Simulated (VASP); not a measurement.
# TiS2: X-ray absorption with a core hole, part 2 of 2

What does the core hole do to the absorption edge in TiS2? The cell has space group P-3m1. The start is a cell from a database of measured crystal structures.

VASP 6.6.1, plane waves and PAW; the level of theory is named at each step.

So far. Step 3 (K edge, Wyckoff site S d, full hole, excited electron …): The smoothed xx curve reaches a tenth of its top at about 2410 eV.

The database entry behind the starting cell is an old determination (1949), so it need not match the best structure at ambient conditions.

## (4) K edge, Wyckoff site S d, no hole

This step: supercell core-hole method, LDA, no hole, no spin polarisation; plane waves and PAW (S, Ti_sv, S) (VASP 6.6.1).

With CLZ = 0 the final states feel no hole, which shows what the hole does. NBANDS covers the range above the edge.

INCAR reads:

```
SYSTEM = TiS2
PREC = Accurate
ENCUT = 400
EDIFF = 1E-06
NELM = 100
ISMEAR = 0
SIGMA = 0.05
LREAL = .FALSE.
ALGO = Normal
GGA = CA
NBANDS = 136
LASPH = .TRUE.
LWAVE = .FALSE.
LCHARG = .FALSE.
KPAR = 8
ICORELEVEL = 2
CLNT = 1
CLN = 1
CLL = 0
CLZ = 0
CH_LSPEC = .TRUE.
CH_NEDOS = 1500
CH_SIGMA = 1
```

POSCAR reads:

```
TiS2
1.0
    0.0000000000     -5.9097573554      0.0000000000
    5.1180000000     -2.9548786777      0.0000000000
   -1.7060000000      2.9548786777      5.6950000000
S Ti S
1 3 5
Direct
    0.5833333333      0.2500000000      0.7500000000
    0.6666666667      0.6666666667      0.0000000000
    0.3333333333      0.3333333333      0.0000000000
    0.0000000000      0.0000000000      0.0000000000
    0.2500000000      0.9166666667      0.7500000000
    0.9166666667      0.5833333334      0.7500000000
    0.4166666667      0.7500000000      0.2500000000
    0.0833333333      0.4166666666      0.2500000000
    0.7500000000      0.0833333333      0.2500000000
```

KPOINTS reads:

```
Automatic mesh
0
Gamma
4 4 4
0 0 0
```

PAW data sets: S, Ti_sv and S (PBE family, release 64).

Run with:

```console
mpirun -np 8 vasp_std
```

The log of the run:

```text
[... set-up lines as in an earlier step ...]
 entering main loop
       N       E                     dE             d eps       ncg     rms          rms(c)
DAV:   1     0.653190420089E+03    0.65319E+03   -0.20064E+04  3808   0.453E+02
DAV:   2     0.721615450150E+01   -0.64597E+03   -0.59119E+03  4000   0.161E+02
DAV:   3    -0.727219035334E+02   -0.79938E+02   -0.76148E+02  4720   0.591E+01
DAV:   4    -0.772595834176E+02   -0.45377E+01   -0.44099E+01  5144   0.120E+01
DAV:   5    -0.773562522332E+02   -0.96669E-01   -0.96621E-01  4560   0.179E+00    0.249E+01
DAV:   6    -0.699116894063E+02    0.74446E+01   -0.16415E+01  4600   0.187E+01    0.183E+01
DAV:   7    -0.671339166841E+02    0.27778E+01   -0.14817E+01  4696   0.120E+01    0.989E+00
DAV:   8    -0.662542442378E+02    0.87967E+00   -0.24839E+00  4712   0.584E+00    0.483E+00
DAV:   9    -0.660780042774E+02    0.17624E+00   -0.98861E-01  4616   0.351E+00    0.214E+00
DAV:  10    -0.660035332738E+02    0.74471E-01   -0.12932E-01  4616   0.117E+00    0.389E-01
DAV:  11    -0.660051650700E+02   -0.16318E-02   -0.97432E-03  4680   0.196E-01    0.342E-01
DAV:  12    -0.660042649421E+02    0.90013E-03   -0.10809E-03  4440   0.109E-01    0.993E-02
DAV:  13    -0.660041254163E+02    0.13953E-03   -0.23081E-04  5560   0.400E-02    0.563E-02
DAV:  14    -0.660041352848E+02   -0.98685E-05   -0.40357E-05  4160   0.171E-02    0.348E-02
DAV:  15    -0.660041320284E+02    0.32564E-05   -0.48131E-06  4600   0.584E-03    0.868E-03
DAV:  16    -0.660041316035E+02    0.42496E-06   -0.76881E-07  2584   0.304E-03
   1 F= -.66004132E+02 E0= -.66002426E+02  d E =-.341059E-02
 Starting Core_Hole_Spec
 Ending Core_Hole_Spec
```

The job ended after 26 s (8 MPI ranks of Intel Xeon 6975P-C (Granite Rapids), shared host; peak memory 2.6 GiB; 3.4 min of CPU time).

OUTCAR, selected parts (step 4):

```text
 Found     14 irreducible k-points:

   NELECT =      72.0000    total number of electrons

 the core state eigenenergies are
   1-  1s  -2393.6305  2s   -199.8041  2p   -144.5668
   2-  1s  -4858.7277  2s   -527.2779  2p   -434.5732
   3-  1s  -4858.7277  2s   -527.2779  2p   -434.5732
   4-  1s  -4858.7277  2s   -527.2779  2p   -434.5732
   5-  1s  -2393.6305  2s   -199.8041  2p   -144.5668
   6-  1s  -2393.6305  2s   -199.8041  2p   -144.5668
   7-  1s  -2393.6305  2s   -199.8041  2p   -144.5668
   8-  1s  -2393.6305  2s   -199.8041  2p   -144.5668
   9-  1s  -2393.6305  2s   -199.8041  2p   -144.5668

 E-fermi :   5.2284

 k-point     1 :       0.0000    0.0000    0.0000
  band No.  band energies     occupation
    ...
     30       2.9192      2.00000
     31       2.9192      2.00000
     32       2.9192      2.00000
     33       2.9192      2.00000
     34       5.2101      1.39445
     35       5.3084      0.02371
     36       5.3084      0.02371
     37       5.6284      0.00000
     38       5.6284      0.00000
     39       6.0243      0.00000
    ...

 k-point     2 :       0.2500   -0.0000   -0.0000
  band No.  band energies     occupation
    ...
     32       3.3759      2.00000
     33       3.5310      2.00000
     34       3.8206      2.00000
     35       4.3422      2.00000
     36       4.9833      2.00000
     37       5.7586      0.00000
     38       5.8567      0.00000
     39       6.1309      0.00000
     40       6.2469      0.00000
     41       6.5040      0.00000
    ...

  Total       -7.2235786     -7.2235786     -5.2628204      0.0000001      0.0000000     -0.0000000
  in kB      -67.1891777    -67.1891777    -48.9514398      0.0000005      0.0000000     -0.0000000
  external PRESSURE =     -61.1099317 kB  Pullay stress =       0.0000000 kB

 POSITION                                       TOTAL-FORCE (eV/Angst)
 -----------------------------------------------------------------------------------
      0.00000     -1.96992      4.27125         0.000000     -0.000000      0.371082
      3.41200     -5.90976      0.00000         0.000048     -0.000025     -0.000000
      1.70600     -2.95488      0.00000        -0.000003      0.000054     -0.000000
      0.00000      0.00000      0.00000        -0.000046     -0.000029     -0.000000
      3.41200     -1.96992      4.27125         0.000000      0.000000      0.370996
      1.70600     -4.92480      4.27125         0.000000     -0.000000      0.371038
      3.41200     -3.93984      1.42375        -0.000024      0.000014     -0.371039
      1.70600     -0.98496      1.42375         0.000024      0.000014     -0.371039
     -0.00000     -3.93984      1.42375        -0.000000     -0.000028     -0.371039
 -----------------------------------------------------------------------------------
    total drift:                                0.000000      0.000002     -0.000001

  FREE ENERGIE OF THE ION-ELECTRON SYSTEM (eV)
  ---------------------------------------------------
  free  energy   TOTEN  =       -66.0041316035 eV

  energy  without entropy=      -66.0007210108  energy(sigma->0) =      -66.00242631

[... 9 parts as in an earlier step ...]

[... 4 further parts left out ...]
```

This step gave:

* free energy (TOTEN): -66.0041 eV
* energy at zero smearing: -66.0024 eV
* Fermi energy: 5.228 eV
* pressure: -6.111 GPa

Smoothed further by a Gaussian, to a width of roughly 2 to 2.4 eV in all; heights scale with one over the cell volume; the energy axis is the program's own, and the fall at its high end is where NBANDS ends. Imaginary dielectric function times 10^5 against photon energy; read off at these points:

```
photon energy (eV)       xx       zz
            2407.0   2.0e-5   2.6e-5
            2408.0   6.3e-4   8.7e-4
            2409.0  0.00984   0.0139
            2410.0   0.0755   0.0999
            2411.0    0.282    0.322
            2412.0    0.571    0.541
            2413.0    0.766    0.611
            2414.0    0.882    0.686
            2414.3    0.869    0.703
            2415.0    0.681    0.639
            2416.0    0.268    0.336
            2417.0    0.121    0.183
            2418.0    0.227    0.290
            2419.0    0.426    0.477
            2420.0    0.619    0.640
            2421.0    0.747    0.750
            2422.0    0.821    0.789
            2422.2    0.826    0.791
            2423.0    0.795    0.761
            2424.0    0.664    0.618
            2425.0    0.527    0.449
            2426.0    0.442    0.367
            2427.0    0.419    0.384
            2428.0    0.420    0.437
            2429.0    0.422    0.476
            2430.0    0.434    0.512
            2431.0    0.479    0.530
            2432.0    0.539    0.553
            2433.0    0.588    0.567
            2433.6    0.601    0.555
            2434.0    0.598    0.539
            2435.0    0.539    0.483
            2436.0    0.433    0.430
            2437.0    0.393    0.414
            2438.0    0.420    0.406
            2439.0    0.425    0.398
            2440.0    0.419    0.386
            2441.0    0.404    0.340
            2442.0    0.306    0.266
            2443.0    0.156    0.149
            2444.0   0.0460   0.0461
            2445.0  0.00711  0.00675
            2446.0   5.4e-4   4.5e-4
            2447.0   1.8e-5   1.3e-5
```

The smoothed xx curve reaches a tenth of its top at about 2410 eV.

## (5) Summary

This step: supercell core-hole method, LDA; plane waves and PAW (VASP 6.6.1).

This step runs nothing: it gathers the runs above.

Core-hole runs:

```
site                              hole  cost (core minutes)
 S d  full hole, excited electron kept                 3.87
 S d                           no hole                 3.47
```

## (6) What came out

| Quantity | Value |
| --- | --- |
| K edge of S d, full hole, excited electron kept | xx reaches a tenth of its top at 2410.2 eV on the program's axis; share within the next 5 eV of the next 20 eV: 24 % |
| K edge of S d, no hole | xx reaches a tenth of its top at 2410.1 eV on the program's axis; share within the next 5 eV of the next 20 eV: 29 % |

What this shows: The S K edge, for light polarised along x, reaches a tenth of its top at 2410.2 eV on the program's axis. That mark passes over any weaker pre-edge, and only dipole transitions enter. The electron from the core stays in the cell and fills some of the lowest empty states. Whether the program still counts those as final states wasn't checked, so features at and just under the onset are in doubt. Share of the first 20 eV of absorption, for light polarised along x, that lies within 5 eV of each run's own onset: 29 % with no hole and 24 % with full hole, excited electron kept. One site of the element was run (Wyckoff letter d). With 9 atoms and a 4×4×4 mesh the peak shapes still carry the imprint of the mesh, and the holes are close enough to feel one another. The fall at the high end is where NBANDS ends. The other core electrons stay frozen, so neither the program's energy axis nor the change of TOTEN is an excitation energy; spectra are aligned at the onset when set beside measurement. The given cell is kept, although it stands at -6.3 GPa at LDA and ENCUT = 400 eV, which holds the mismatch of the given cell with this functional, any error of the entry itself and any basis-set error. The atoms weren't relaxed and carry forces of up to 0.37 eV/Å at LDA in the cell without a hole, so the numbers belong to the given coordinates, and a relaxation would change them. Not tabulated here, as repeats of values shown or as unfit to read for their mesh, reference level or band range: core levels (K edge).

[Lines on the potential files, build, host, timing and source positions are cut from VASP's logs without a mark.]

[Logs are printed without paths, hosts, clocks, repeated set-up lines and the standing remarks that a program may print on its own settings, such as how far it seeks lower states.]

[Hosts, paths, dates, database ids (printed as entryN), source tags and the programs' standing remarks are cut or masked in the printed files.]
